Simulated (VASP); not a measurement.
MgPd:

```
Mg Pd
1.0
     3.15538    0.00000    0.00000
     0.00000    3.15538    0.00000
     0.00000    0.00000    3.15538
Mg Pd
1 1
Direct
  0.00000 0.00000 0.00000
  0.50000 0.50000 0.50000
```

The cell comes from a database or a generator and needn't be the stable form of this composition.

| Quantity | Value |
| --- | --- |
| Program | VASP 6.6.1 |
| Task | relaxation of cell and atoms |
| Functional | PBE |
| Potentials or basis | VASP PAW PBE potentials, release 64 (Mg, Pd) |
| Cutoff | 600 eV |
| k mesh | 14 × 14 × 14 |
| Occupations | gaussian, width 0.1 eV |
| Spin | no spin polarisation |

At the start: pressure 2.7 GPa; volume 15.71 Å³/atom.

Task: How do energy, volume and symmetry change on relaxing?

Result: Over 3 steps the energy falls by 3.5 meV/atom and the volume is 16.13 Å³/atom (+2.7 %); space group Pm-3m (No. 221, to 0.05 Å).

The path:
| step | energy change (eV) | largest force (eV/Å) | pressure (GPa) | volume (Å³) |
| --- | --- | --- | --- | --- |
| 1 | 0.0000 | 0.0000 | 2.71 | 31.42 |
| 2 | -0.0058 | 0.0000 | -1.05 | 32.64 |
| 3 | -0.0070 | 0.0000 | 0.01 | 32.27 |

Final structure:
```
Mg Pd
1.0
     3.18369    0.00000    0.00000
     0.00000    3.18369    0.00000
     0.00000    0.00000    3.18369
Mg Pd
1 1
Direct
  0.00000 0.00000 0.00000
  0.50000 0.50000 0.50000
```

Timing: the PBE cell relaxation behind this (2 atoms in its input) took 35 s of wall time on one MPI rank of Intel Xeon Platinum 8559C (Emerald Rapids). The command was `mpirun -np 1 vasp_std > vasp.out`. The host was shared, so the time is rough.
